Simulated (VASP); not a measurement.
# ErO (P6_3/mmc) in VASP: equation of state

Aim: energy against volume of ErO in PBE, for its equilibrium volume and stiffness.

All numbers are computed with VASP 6.6.1; they aren't measurements. Logs are shortened: lines on timing, memory, paths and dates and some standing lists are left out, and cuts for length are marked.

### 1 The structure

Symmetry: P6_3/mmc, No. 194, hexagonal system. Conventional cell: a = 3.963 Å, b = 3.963 Å, c = 4.761 Å, α = 90.00°, β = 90.00°, γ = 120.00°. Er (site symmetry -6m2) is surrounded by 5 O at 2.29 to 2.38 Å. Around O (site symmetry -6m2) lie 5 Er at 2.29 to 2.38 Å.

The cell comes from a database or a generator and needn't be the stable form of this composition.

### 2 Equation of state, PBE, collinear spin, ferromagnetic start, 15.22 Å³/atom (volume scaled by 0.94)

Contents of INCAR:

```
  ALGO = Normal
  EDIFF = 1E-7
  ENCUT = 520
  GGA = PE
  ISIF = 2
  ISMEAR = -1
  ISPIN = 2
  LASPH = True
  LCHARG = False
  LMAXMIX = 6
  LORBIT = 11
  LREAL = False
  LWAVE = False
  MAGMOM = 3 3 0 0
  NBANDS = 40
  NELM = 100
  PREC = Accurate
  SIGMA = 0.05
```

Contents of KPOINTS:

```
k-points
0
Gamma
  8 8 6
```

Contents of POSCAR:

```
ErO
1.0
    3.8823404227      0.0000000000      0.0000000000
   -1.9411702114      3.3622054322      0.0000000000
    0.0000000000      0.0000000000      4.6636331381
Er O
2 2
Direct
    0.6666666667      0.3333333333      0.2500000000
    0.3333333333      0.6666666667      0.7500000000
    0.6666666667      0.3333333333      0.7500000000
    0.3333333333      0.6666666667      0.2500000000
```

Potentials or basis: VASP PAW PBE potentials, release 64 (Er, O).

Started as:

```bash
$ cat potpaw_PBE.64/Er/POTCAR potpaw_PBE.64/O/POTCAR > POTCAR
$ mpirun -np 1 vasp_std > vasp.out
```

OUTCAR:

```text
EDIFF = 1E-7
   ENCUT = 520
   GGA = PE
   ISIF = 2
   ISMEAR = -1
   ISPIN = 2
   LASPH = True
   LORBIT = 11
   LREAL = False
   NELM = 100
   PREC = Accurate

 Found     40 irreducible k-points:

 Following reciprocal coordinates:
            Coordinates               Weight
  0.000000  0.000000  0.000000      1.000000
  0.125000  0.000000  0.000000      6.000000
  0.250000  0.000000  0.000000      6.000000
  0.375000  0.000000  0.000000      6.000000
  0.500000  0.000000  0.000000      3.000000
  0.125000  0.125000  0.000000      6.000000
   k-points           NKPTS =     40   k-points in BZ     NKDIM =     40   number of bands    NBANDS=     40
   number of dos      NEDOS =    301   number of ions     NIONS =      4
   total plane-waves  NPLWV =  32400
   dimension x,y,z NGX =    30 NGY =   30 NGZ =   36
   dimension x,y,z NGXF=    60 NGYF=   60 NGZF=   72
   ions per type =               2   2
   NGX,Y,Z   is equivalent  to a cutoff of  12.85, 12.85, 12.83 a.u.
   NGXF,Y,Z  is equivalent  to a cutoff of  25.69, 25.69, 25.67 a.u.
 SYSTEM =  unknown system
   PREC   = accura    normal or accurate (medium, high low for compatibility)
   ISTART =      0    job   : 0-new  1-cont  2-samecut
   ICHARG =      2    charge: 1-file 2-atom 10-const
   ISPIN  =      2    spin polarized calculation?
   LNONCOLLINEAR =      F non collinear calculations
   LSORBIT =      F    spin-orbit coupling
   LASPH  =      T    aspherical Exc in radial PAW
   ENCUT  =  520.0 eV  38.22 Ry    6.18 a.u.   7.22  7.22  8.67*2*pi/ulx,y,z
   NELM   =    100;   NELMIN=  2; NELMDL= -5     # of ELM steps
   EDIFF  = 0.1E-06   stopping-criterion for ELM
   LREAL  =      F    real-space projection
[... 7 lines left out ...]
   TEBEG  =    0.0;   TEEND  =   0.0 temperature during run
   PSTRESS=    0.0 pullay stress
   NELECT =      56.0000    total number of electrons
   NUPDOWN=      -1.0000    fix difference up-down
   EMIN   =  10.00;   EMAX   =-10.00  energy-range for DOS
   EFERMI =   0.00;   METHOD = LEGACY
   ISMEAR =    -1;   SIGMA  =   0.05  broadening in eV -4-tet -1-fermi 0-gaus
   EFERMI_NEDOS =   21; number of points for ismear=-14 and -15
   IALGO  =     38    algorithm
   IMIX   =      4    mixing-type and parameters
     AMIX     =   0.40;   BMIX     =  1.00
     AMIX_MAG =   1.60;   BMIX_MAG =  1.00
  volume/ion in A,a.u.               =      15.22       102.70
  Fermi-wavevector in a.u.,A,eV,Ry     =   1.592172  3.008770 34.490946  2.535013
  Thomas-Fermi vector in A             =   2.690599
   LORBIT       =     11    0 simple, 1 ext, 2 COOP (PROOUT), +10 PAW based schemes
   GGA     = PE    functional components
   LHFCALC =     F    Hartree Fock is set to
   AEXX    =    0.0000 exact exchange contribution
   IVDW    =     0    specifies the selected vdW correction
   LEPSILON=     F    determine dielectric tensor
   LRPA    =     F    only Hartree local field effects (RPA)
 spin polarized calculation
  energy-cutoff  :      520.00
  volume of cell :       60.88
 maximum number of plane-waves:      1656
 NGX is ok and might be reduce to    30
   NGX = 15   NGY = 15   NGZ = 17

 number of electron      55.9999977 magnetization      -0.4423704

 number of electron      55.9999985 magnetization       4.4360715

 Free energy of the ion-electron system (eV)
  ---------------------------------------------------
  ext. energy  EPLUGINS =         0.00000000
  ---------------------------------------------------
  free energy    TOTEN  =       -31.34121363 eV

  energy without entropy =      -31.26516828  energy(sigma->0) =      -31.30319096

 E-fermi :   4.8094     XC(G=0): -11.3291

 val. band max:        4.8054550535   @ k =   0.2500   0.2500   0.0000
 cond. band min:       4.8120173063   @ k =   0.3750   0.1250   0.0000
 fundamental gap:      0.0065622529
 Fermi energy:         4.8094230195

 spin component 1

 k-point     1 :       0.0000    0.0000    0.0000
  band No.  band energies     occupation
      1     -44.6286      1.00000
      2     -44.4753      1.00000
      3     -19.3706      1.00000
      4     -18.9848      1.00000
      5     -18.9848      1.00000
      6     -18.5916      1.00000
[... 32 lines left out ...]
     39      10.5352      0.00000
     40      11.3094      0.00000

 k-point     2 :       0.1250    0.0000    0.0000
  band No.  band energies     occupation
      1     -44.6216      1.00000
      2     -44.4786      1.00000
      3     -19.3303      1.00000
      4     -19.1164      1.00000
      5     -19.0116      1.00000
      6     -18.7614      1.00000
[... 32 lines left out ...]
     39      10.9415      0.00000
     40      12.0866      0.00000

 k-point     3 :       0.2500    0.0000    0.0000
  band No.  band energies     occupation
      1     -44.6028      1.00000
      2     -44.4885      1.00000
      3     -19.3969      1.00000
      4     -19.2187      1.00000
      5     -19.1027      1.00000
      6     -19.0718      1.00000
[... 32 lines left out ...]
     39      11.0798      0.00000
     40      11.7941      0.00000

 k-point     4 :       0.3750    0.0000    0.0000
  band No.  band energies     occupation
      1     -44.5789      1.00000
      2     -44.5036      1.00000
      3     -19.6413      1.00000
      4     -19.3820      1.00000
      5     -19.1275      1.00000
      6     -19.0677      1.00000
[... 32 lines left out ...]
     39      11.0841      0.00000
     40      11.7995      0.00000

 k-point     5 :       0.5000    0.0000    0.0000
  band No.  band energies     occupation
      1     -44.5649      1.00000
      2     -44.5139      1.00000
      3     -19.7349      1.00000
      4     -19.4851      1.00000
      5     -19.1496      1.00000
      6     -18.9741      1.00000
[... 32 lines left out ...]
     39      11.6440      0.00000
     40      12.0808      0.00000

 k-point     6 :       0.1250    0.1250    0.0000
  band No.  band energies     occupation
      1     -44.6087      1.00000
      2     -44.4853      1.00000
      3     -19.3027      1.00000
      4     -19.2540      1.00000
      5     -19.1026      1.00000
      6     -18.9742      1.00000
[... 32 lines left out ...]
     39      11.3340      0.00000
     40      11.6242      0.00000

 [... further k-points ...]

 spin component 2

 k-point     1 :       0.0000    0.0000    0.0000
  band No.  band energies     occupation
      1     -43.6118      1.00000
      2     -43.4439      1.00000
      3     -18.7621      1.00000
      4     -18.3104      1.00000
      5     -18.3104      1.00000
      6     -17.8859      1.00000
[... 32 lines left out ...]
     39      10.6013      0.00000
     40      10.9312      0.00000

 k-point     2 :       0.1250    0.0000    0.0000
  band No.  band energies     occupation
      1     -43.6041      1.00000
      2     -43.4475      1.00000
      3     -18.7186      1.00000
      4     -18.4788      1.00000
      5     -18.3400      1.00000
      6     -18.1076      1.00000
[... 32 lines left out ...]
     39      11.0234      0.00000
     40      12.2996      0.00000

 k-point     3 :       0.2500    0.0000    0.0000
  band No.  band energies     occupation
      1     -43.5834      1.00000
      2     -43.4582      1.00000
      3     -18.8197      1.00000
      4     -18.5980      1.00000
      5     -18.5198      1.00000
      6     -18.4066      1.00000
[... 32 lines left out ...]
     39      11.3391      0.00000
     40      11.9110      0.00000

 k-point     4 :       0.3750    0.0000    0.0000
  band No.  band energies     occupation
      1     -43.5570      1.00000
      2     -43.4745      1.00000
      3     -19.1041      1.00000
      4     -18.8390      1.00000
      5     -18.4680      1.00000
      6     -18.4349      1.00000
[... 32 lines left out ...]
     39      11.3816      0.00000
     40      12.0616      0.00000

 k-point     5 :       0.5000    0.0000    0.0000
  band No.  band energies     occupation
      1     -43.5416      1.00000
      2     -43.4858      1.00000
      3     -19.2109      1.00000
      4     -18.9542      1.00000
      5     -18.4923      1.00000
      6     -18.3336      1.00000
[... 32 lines left out ...]
     39      11.9131      0.00000
     40      12.3320      0.00000

 k-point     6 :       0.1250    0.1250    0.0000
  band No.  band energies     occupation
      1     -43.5898      1.00000
      2     -43.4547      1.00000
      3     -18.7089      1.00000
      4     -18.6363      1.00000
      5     -18.4724      1.00000
      6     -18.3399      1.00000
[... 32 lines left out ...]
     39      11.5625      0.00000
     40      11.7347      0.00000

 [... further k-points ...]
[... 5 lines left out ...]
  --------------------------------------------------------------------------------------
  -------------------------------------------------------------------------------------
  Total        4.0827950      4.0827950      6.1819142     -0.0000000      0.0000000      0.0000000
  in kB      107.4548233    107.4548233    162.7014089     -0.0000000      0.0000000      0.0000000
  external PRESSURE =     125.8703518 kB  Pullay stress =       0.0000000 kB

 VOLUME and BASIS-vectors are now :
 -----------------------------------------------------------------------------
  energy-cutoff  :      520.00
  volume of cell :       60.88
      direct lattice vectors                 reciprocal lattice vectors
     3.882340423  0.000000000  0.000000000     0.257576588  0.148711912  0.000000000
    -1.941170211  3.362205432  0.000000000     0.000000000  0.297423825  0.000000000
     0.000000000  0.000000000  4.663633138     0.000000000  0.000000000  0.214425100

 POSITION                                       TOTAL-FORCE (eV/Angst)
 -----------------------------------------------------------------------------------
      1.94117      1.12074      1.16591         0.000000     -0.000000     -0.000000
     -0.00000      2.24147      3.49772        -0.000000      0.000000      0.000000
      1.94117      1.12074      3.49772        -0.000000     -0.000000     -0.000000
     -0.00000      2.24147      1.16591         0.000000      0.000000     -0.000000
 -----------------------------------------------------------------------------------
    total drift:                               -0.000000     -0.000000     -0.000000

  FREE ENERGIE OF THE ION-ELECTRON SYSTEM (eV)
  ---------------------------------------------------
  free  energy   TOTEN  =       -31.3412136342 eV

  energy  without entropy=      -31.2651682810  energy(sigma->0) =      -31.30319096

 total charge

# of ion       s       p       d       f       tot
--------------------------------------------------
    1        2.070   5.837   0.510  11.412  19.829
    2        2.070   5.837   0.510  11.412  19.829
    3        1.563   3.490   0.000   0.000   5.054
    4        1.563   3.490   0.000   0.000   5.054
--------------------------------------------------
tot          7.266  18.655   1.020  22.824  49.766

 magnetization (x)

# of ion       s       p       d       f       tot
--------------------------------------------------
    1       -0.001  -0.023  -0.019   2.359   2.315
    2       -0.001  -0.023  -0.019   2.359   2.315
    3       -0.001  -0.000   0.000   0.000  -0.001
    4       -0.001  -0.000   0.000   0.000  -0.001
--------------------------------------------------
tot         -0.003  -0.048  -0.038   4.717   4.628
```

Run time: 16 min. Hardware: 1 thread of Intel Xeon 6975P-C (Granite Rapids), shared host; peak memory 0.31 GiB.

Results:

| Quantity | Value |
| --- | --- |
| Free energy | -31.3412 eV |
| Pressure | 12.6 GPa |
| Band gap on the k mesh | none (metal or under the smearing width) |
| Net moment | 4.44 μB per cell |
| Site moments | Er +2.31; O -0.00 μB |
| Valence electrons inside the program's atomic spheres | Er 19.83; O 5.05 |

Caveat: the magnetic or orbital state may not be the lowest; spin-orbit coupling is left out, which moves the levels of the heavy elements; without U or exact exchange the f levels are misplaced, which can close gaps and shift moments and volumes.

### 3 Equation of state, PBE, collinear spin, ferromagnetic start, 15.54 Å³/atom (volume scaled by 0.96)

Contents of INCAR:

```
SYSTEM = ErO
ALGO = Normal
EDIFF = 1E-7
ENCUT = 520
GGA = PE
ISIF = 2
ISMEAR = -1
ISPIN = 2
LASPH = .True.
LCHARG = .False.
LMAXMIX = 6
LORBIT = 11
LREAL = .False.
LWAVE = .False.
MAGMOM = 3 3 0 0
NBANDS = 40
NELM = 150
PREC = Accurate
SIGMA = 0.05
```

Contents of KPOINTS:

```
k-points
0
Gamma
  8 8 6
  0 0 0
```

Contents of POSCAR:

```
ErO
1.0
    3.9096817490      0.0000000000      0.0000000000
   -1.9548408745      3.3858837154      0.0000000000
    0.0000000000      0.0000000000      4.6964767071
Er O
2 2
Direct
    0.6666666667      0.3333333333      0.2500000000
    0.3333333333      0.6666666667      0.7500000000
    0.6666666667      0.3333333333      0.7500000000
    0.3333333333      0.6666666667      0.2500000000
```

Potentials or basis: VASP PAW PBE potentials, release 64 (Er, O).

Started as:

```bash
$ cat potpaw_PBE.64/Er/POTCAR potpaw_PBE.64/O/POTCAR > POTCAR
$ mpirun -np 1 vasp_std > vasp.out
```

It took 25 min on 1 thread of Intel Xeon 6975P-C (Granite Rapids), shared host; peak memory 0.32 GiB.

The run converged. Its results:

| Property | Result |
| --- | --- |
| Free energy | -31.4319 eV |
| Pressure | 9.6 GPa |
| Band gap on the k mesh | none (metal or under the smearing width) |
| Net moment | 4.43 μB per cell |
| Site moments | Er +2.31; O -0.00 μB |
| Valence electrons inside the program's atomic spheres | Er 19.81; O 5.04 |

Caveat: the magnetic or orbital state may not be the lowest; spin-orbit coupling is left out, which moves the levels of the heavy elements; without U or exact exchange the f levels are misplaced, which can close gaps and shift moments and volumes.

[end of part 1 of 2]
